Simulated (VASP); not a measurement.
# Cs2YTlBr6 (Fm-3m) in VASP: single point with PBEsol

Aim: the single point of Cs2YTlBr6 with PBEsol.

Program: VASP 6.6.1. These are calculated values, not measurements. Logs are shortened: lines on timing, memory, paths and dates and some standing lists are left out, and cuts for length are marked.

**1. The cell of the first run**

The structure is cubic, space group Fm-3m (No. 225). Conventional cell: a = 11.738 Å, b = 11.738 Å, c = 11.738 Å, α = 90.00°, β = 90.00°, γ = 90.00°. Within 5.4 Å of Cs (site symmetry -43m) lie 12 Br at 4.15 Å and 4 Y at 5.08 Å and 4 Tl at 5.08 Å. Y (site symmetry m-3m) has 6 Br at 2.75 Å within 3.6 Å. Tl (site symmetry m-3m) has 6 Br at 3.11 Å within 4.1 Å. Within 3.6 Å of Br (site symmetry 4mm) lie 1 Y at 2.75 Å and 1 Tl at 3.11 Å.

**2. Single point, PBEsol**

Contents of INCAR:

```
SYSTEM = Cs2YTlBr6
PREC = Accurate
ENCUT = 520
EDIFF = 1E-6
ISMEAR = 0
SIGMA = 0.05
LREAL = .False.
LASPH = .True.
NELM = 80
ALGO = Normal
ISIF = 2
LWAVE = .False.
LCHARG = .True.
GGA = PS
LELF = .True.
LVHAR = .True.
NBANDS = 53
```

Contents of KPOINTS:

```
regular mesh
0
Gamma
  4 4 4
  0 0 0
```

Contents of POSCAR:

```
Cs2YTlBr6
1.0
    0.0000000000      5.8688487746      5.8688487746
    5.8688487746      0.0000000000      5.8688487746
    5.8688487746      5.8688487746      0.0000000000
Cs Y Tl Br
2 1 1 6
Direct
    0.7500000000      0.7500000000      0.7500000000
    0.2500000000      0.2500000000      0.2500000000
    0.0000000000      0.0000000000      0.0000000000
    0.5000000000      0.5000000000      0.5000000000
    0.7653119458      0.2346880542      0.2346880542
    0.2346880542      0.2346880542      0.7653119458
    0.2346880542      0.7653119458      0.7653119458
    0.2346880542      0.7653119458      0.2346880542
    0.7653119458      0.2346880542      0.7653119458
    0.7653119458      0.7653119458      0.2346880542
```

Potentials or basis: VASP PAW PBE potentials, release 64 (Cs_sv, Y_sv, Tl_d, Br).

Started as:

```bash
> cat potpaw_PBE.64/Cs_sv/POTCAR potpaw_PBE.64/Y_sv/POTCAR potpaw_PBE.64/Tl_d/POTCAR potpaw_PBE.64/Br/POTCAR > POTCAR
> mpirun -np 1 vasp_std > vasp.out
```

OUTCAR:

```text
SYSTEM = Cs2YTlBr6
   PREC = Accurate
   ENCUT = 520
   EDIFF = 1E-6
   ISMEAR = 0
   LREAL = .False.
   LASPH = .True.
   NELM = 80
   ISIF = 2
   GGA = PS

 ion  position               nearest neighbor table
   1  0.750  0.750  0.750-
   2  0.250  0.250  0.250-
   3  0.000  0.000  0.000-   5 2.75   6 2.75   7 2.75   8 2.75   9 2.75  10 2.75
   4  0.500  0.500  0.500-   5 3.11   6 3.11   7 3.11   8 3.11   9 3.11  10 3.11
   5  0.765  0.235  0.235-   3 2.75   4 3.11
   6  0.235  0.235  0.765-   3 2.75   4 3.11
   7  0.235  0.765  0.765-   3 2.75   4 3.11
   8  0.235  0.765  0.235-   3 2.75   4 3.11
   9  0.765  0.235  0.765-   3 2.75   4 3.11
  10  0.765  0.765  0.235-   3 2.75   4 3.11

  LATTYP: Found a face centered cubic cell.
 ALAT       =    11.7376975492

  Lattice vectors:

 A1 = (   0.0000000000,   5.8688487746,   5.8688487746)
 A2 = (   5.8688487746,   0.0000000000,   5.8688487746)
 A3 = (   5.8688487746,   5.8688487746,   0.0000000000)

Analysis of symmetry for initial positions (statically):
=====================================================================
 Subroutine PRICEL returns:
 Original cell was already a primitive cell.

 Routine SETGRP: Setting up the symmetry group for a
 face centered cubic supercell.

 Subroutine GETGRP returns: Found 48 space group operations
 (whereof 48 operations were pure point group operations)
 out of a pool of 48 trial point group operations.

The static configuration has the point symmetry O_h .

Analysis of symmetry for dynamics (positions and initial velocities):
=====================================================================
 Subroutine PRICEL returns:
 Original cell was already a primitive cell.

 Routine SETGRP: Setting up the symmetry group for a
 face centered cubic supercell.

 Subroutine GETGRP returns: Found 48 space group operations
 (whereof 48 operations were pure point group operations)
 out of a pool of 48 trial point group operations.

The dynamic configuration has the point symmetry O_h .

 Subroutine INISYM returns: Found 48 space group operations
 (whereof 48 operations are pure point group operations),
 and found     1 'primitive' translations

----------------------------------------------------------------------------------------

                                     Primitive cell

  volume of cell :     404.2860

  direct lattice vectors                    reciprocal lattice vectors
     0.000000000  5.868848775  5.868848775    -0.085195584  0.085195584  0.085195584
     5.868848775  0.000000000  5.868848775     0.085195584 -0.085195584  0.085195584
     5.868848775  5.868848775  0.000000000     0.085195584  0.085195584 -0.085195584

  length of vectors
     8.299805533  8.299805533  8.299805533     0.147563080  0.147563080  0.147563080

  position of ions in fractional coordinates (direct lattice)
     0.750000000  0.750000000  0.750000000
     0.250000000  0.250000000  0.250000000
     0.000000000  0.000000000  0.000000000
     0.500000000  0.500000000  0.500000000
     0.765311946  0.234688054  0.234688054
     0.234688054  0.234688054  0.765311946
     0.234688054  0.765311946  0.765311946
     0.234688054  0.765311946  0.234688054
     0.765311946  0.234688054  0.765311946
     0.765311946  0.765311946  0.234688054

  ion indices of the primitive-cell ions
   primitive index   ion index
                 1           1
                 2           2
                 3           3
                 4           4
                 5           5
                 6           6
                 7           7
                 8           8
                 9           9
                10          10

----------------------------------------------------------------------------------------

 KPOINTS: regular mesh

Automatic generation of k-mesh.
 Grid dimensions read from file:
 generate k-points for:    4    4    4

 Generating k-lattice:

  Cartesian coordinates                     Fractional coordinates (reciprocal lattice)
    -0.021298896  0.021298896  0.021298896     0.250000000  0.000000000  0.000000000
     0.021298896 -0.021298896  0.021298896     0.000000000  0.250000000  0.000000000
     0.021298896  0.021298896 -0.021298896     0.000000000  0.000000000  0.250000000

  Length of vectors
     0.036890770  0.036890770  0.036890770

  Shift w.r.t. Gamma in fractional coordinates (k-lattice)
     0.000000000  0.000000000  0.000000000

 Subroutine IBZKPT returns following result:
 ===========================================

 Found      8 irreducible k-points:

 Following reciprocal coordinates:
            Coordinates               Weight
  0.000000  0.000000  0.000000      1.000000
  0.250000  0.000000  0.000000      8.000000
  0.500000  0.000000  0.000000      4.000000
  0.250000  0.250000  0.000000      6.000000
  0.500000  0.250000  0.000000     24.000000
 -0.250000  0.250000  0.000000     12.000000
  0.500000  0.500000  0.000000      3.000000
 -0.250000  0.500000  0.250000      6.000000
   k-points           NKPTS =      8   k-points in BZ     NKDIM =      8   number of bands    NBANDS=     53
   number of dos      NEDOS =    301   number of ions     NIONS =     10
   total plane-waves  NPLWV = 262144
   dimension x,y,z NGX =    64 NGY =   64 NGZ =   64
   dimension x,y,z NGXF=   128 NGYF=  128 NGZF=  128
   ions per type =               2   1   1   6
   NGX,Y,Z   is equivalent  to a cutoff of  12.82, 12.82, 12.82 a.u.
   NGXF,Y,Z  is equivalent  to a cutoff of  25.64, 25.64, 25.64 a.u.
 SYSTEM =  Cs2YTlBr6
   PREC   = accura    normal or accurate (medium, high low for compatibility)
   ISTART =      0    job   : 0-new  1-cont  2-samecut
   ICHARG =      2    charge: 1-file 2-atom 10-const
   ISPIN  =      1    spin polarized calculation?
   LNONCOLLINEAR =      F non collinear calculations
   LSORBIT =      F    spin-orbit coupling
   LASPH  =      T    aspherical Exc in radial PAW
   ENCUT  =  520.0 eV  38.22 Ry    6.18 a.u.  15.43 15.43 15.43*2*pi/ulx,y,z
   NELM   =     80;   NELMIN=  2; NELMDL= -5     # of ELM steps
   EDIFF  = 0.1E-05   stopping-criterion for ELM
   LREAL  =      F    real-space projection
   EDIFFG = 0.1E-04   stopping-criterion for IOM
   NSW    =      0    number of steps for IOM
   IBRION =     -1    ionic relax: 0-MD 1-quasi-New 2-CG
   NFREE  =      0    steps in history (QN), initial steepest desc. (CG)
   ISIF   =      2    stress and relaxation
   ISYM   =      2    0-nonsym 1-usesym 2-fastsym
   POTIM  = 0.5000    time-step for ionic-motion
   TEBEG  =    0.0;   TEEND  =   0.0 temperature during run
   PSTRESS=    0.0 pullay stress
   NELECT =      84.0000    total number of electrons
   NUPDOWN=      -1.0000    fix difference up-down
   EMIN   =  10.00;   EMAX   =-10.00  energy-range for DOS
   EFERMI =   0.00;   METHOD = LEGACY
   ISMEAR =     0;   SIGMA  =   0.05  broadening in eV -4-tet -1-fermi 0-gaus
   EFERMI_NEDOS =   21; number of points for ismear=-14 and -15
   IALGO  =     38    algorithm
   IMIX   =      4    mixing-type and parameters
     AMIX     =   0.40;   BMIX     =  1.00
     AMIX_MAG =   1.60;   BMIX_MAG =  1.00
  volume/ion in A,a.u.               =      40.43       272.83
  Fermi-wavevector in a.u.,A,eV,Ry     =   0.969628  1.832331 12.791896  0.940178
  Thomas-Fermi vector in A             =   2.099696
   LORBIT       =      0    0 simple, 1 ext, 2 COOP (PROOUT), +10 PAW based schemes
   GGA     = PS    functional components
   LHFCALC =     F    Hartree Fock is set to
   AEXX    =    0.0000 exact exchange contribution
   IVDW    =     0    specifies the selected vdW correction
   LEPSILON=     F    determine dielectric tensor
   LRPA    =     F    only Hartree local field effects (RPA)
 non-spin polarized calculation
 Gauss-broadening in eV      SIGMA  =   0.05
  energy-cutoff  :      520.00
  volume of cell :      404.29
 maximum number of plane-waves:     10969
 NGX is ok and might be reduce to    64
   NGX = 31   NGY = 31   NGZ = 31

 number of electron      83.9999984 magnetization

 Free energy of the ion-electron system (eV)
  ---------------------------------------------------
  ext. energy  EPLUGINS =         0.00000000
  ---------------------------------------------------
  free energy    TOTEN  =       -38.95734525 eV

  energy without entropy =      -38.95734525  energy(sigma->0) =      -38.95734525

 E-fermi :   0.1474     XC(G=0):  -7.7292

 val. band max:       -0.1007876664   @ k =   0.5000   0.0000   0.0000
 cond. band min:       3.3042988945   @ k =   0.5000   0.0000   0.0000
 fundamental gap:      3.4050865609
 Fermi energy:         0.1474120685

 k-point     1 :       0.0000    0.0000    0.0000
  band No.  band energies     occupation
      1     -41.6818      2.00000
      2     -21.7620      2.00000
      3     -21.7620      2.00000
      4     -21.7620      2.00000
      5     -20.6896      2.00000
      6     -20.6868      2.00000
[... 45 lines left out ...]
     52       5.1734      0.00000
     53       6.0931      0.00000

 k-point     2 :       0.2500    0.0000    0.0000
  band No.  band energies     occupation
      1     -41.6818      2.00000
      2     -21.7621      2.00000
      3     -21.7620      2.00000
      4     -21.7620      2.00000
      5     -20.6891      2.00000
      6     -20.6872      2.00000
[... 45 lines left out ...]
     52       5.4294      0.00000
     53       5.9122      0.00000
[... 278 lines left out ...]
     52       5.8639      0.00000
     53       6.0952      0.00000

 k-point     8 :      -0.2500    0.5000    0.2500
  band No.  band energies     occupation
      1     -41.6818      2.00000
      2     -21.7621      2.00000
      3     -21.7621      2.00000
      4     -21.7620      2.00000
      5     -20.6880      2.00000
      6     -20.6880      2.00000
[... 45 lines left out ...]
     52       5.9026      0.00000
     53       6.1526      0.00000

------------------------ aborting loop because EDIFF is reached ----------------------------------------

  FORCE on cell =-STRESS in cart. coord.  units (eV):
  Direction    XX          YY          ZZ          XY          YZ          ZX
  --------------------------------------------------------------------------------------
  -------------------------------------------------------------------------------------
  Total       -0.0030454     -0.0030454     -0.0030454      0.0000000     -0.0000000      0.0000000
  in kB       -0.0120687     -0.0120687     -0.0120687      0.0000000     -0.0000000      0.0000000
  external PRESSURE =      -0.0120687 kB  Pullay stress =       0.0000000 kB

 VOLUME and BASIS-vectors are now :
 -----------------------------------------------------------------------------
  energy-cutoff  :      520.00
  volume of cell :      404.29
      direct lattice vectors                 reciprocal lattice vectors
     0.000000000  5.868848775  5.868848775    -0.085195584  0.085195584  0.085195584
     5.868848775  0.000000000  5.868848775     0.085195584 -0.085195584  0.085195584
     5.868848775  5.868848775  0.000000000     0.085195584  0.085195584 -0.085195584

 POSITION                                       TOTAL-FORCE (eV/Angst)
 -----------------------------------------------------------------------------------
      8.80327      8.80327      8.80327         0.000000     -0.000000     -0.000000
      2.93442      2.93442      2.93442         0.000000     -0.000000     -0.000000
      0.00000      0.00000      0.00000         0.000000     -0.000000     -0.000000
      5.86885      5.86885      5.86885         0.000000     -0.000000     -0.000000
      2.75470      5.86885      5.86885         0.001939     -0.000000     -0.000000
      5.86885      5.86885      2.75470         0.000000     -0.000000      0.001939
      8.98300      5.86885      5.86885        -0.001939     -0.000000     -0.000000
      5.86885      2.75470      5.86885         0.000000      0.001939     -0.000000
      5.86885      8.98300      5.86885         0.000000     -0.001939     -0.000000
      5.86885      5.86885      8.98300         0.000000     -0.000000     -0.001939
 -----------------------------------------------------------------------------------
    total drift:                               -0.000000     -0.000000     -0.000000

  FREE ENERGIE OF THE ION-ELECTRON SYSTEM (eV)
  ---------------------------------------------------
  free  energy   TOTEN  =       -38.9573452519 eV

  energy  without entropy=      -38.9573452519  energy(sigma->0) =      -38.95734525
```

Run time: 9.9 min. Hardware: 1 thread of Intel Xeon 8259CL, shared host; peak memory 0.7 GiB.

Results:

* Free energy: -38.9573 eV
* Pressure: 0.0 GPa
* Band gap on the k mesh: 3.41 eV

Levels at points of the mesh, in eV from the valence-band top:
```csv
k point,band 38,band 39,band 40,band 41,band 42,band 43,band 44,band 45,band 46,band 47
"(0.00, 0.00, 0.00)",-1.06,-1.06,-0.72,-0.72,-0.72,3.70,3.70,3.70,3.80,4.31
"(0.50, 0.00, 0.00)",-1.01,-0.98,-0.98,-0.90,0.00,3.41,3.74,3.74,4.42,4.42
"(0.50, 0.50, 0.00)",-1.18,-1.16,-1.16,-0.75,-0.74,3.73,4.14,4.14,4.99,4.99
```

Caveat: the PAW data sets were made with another functional, which shifts forces and pressure a little; spin-orbit coupling is left out, which moves the levels of the heavy elements. A k mesh can miss the band edges.
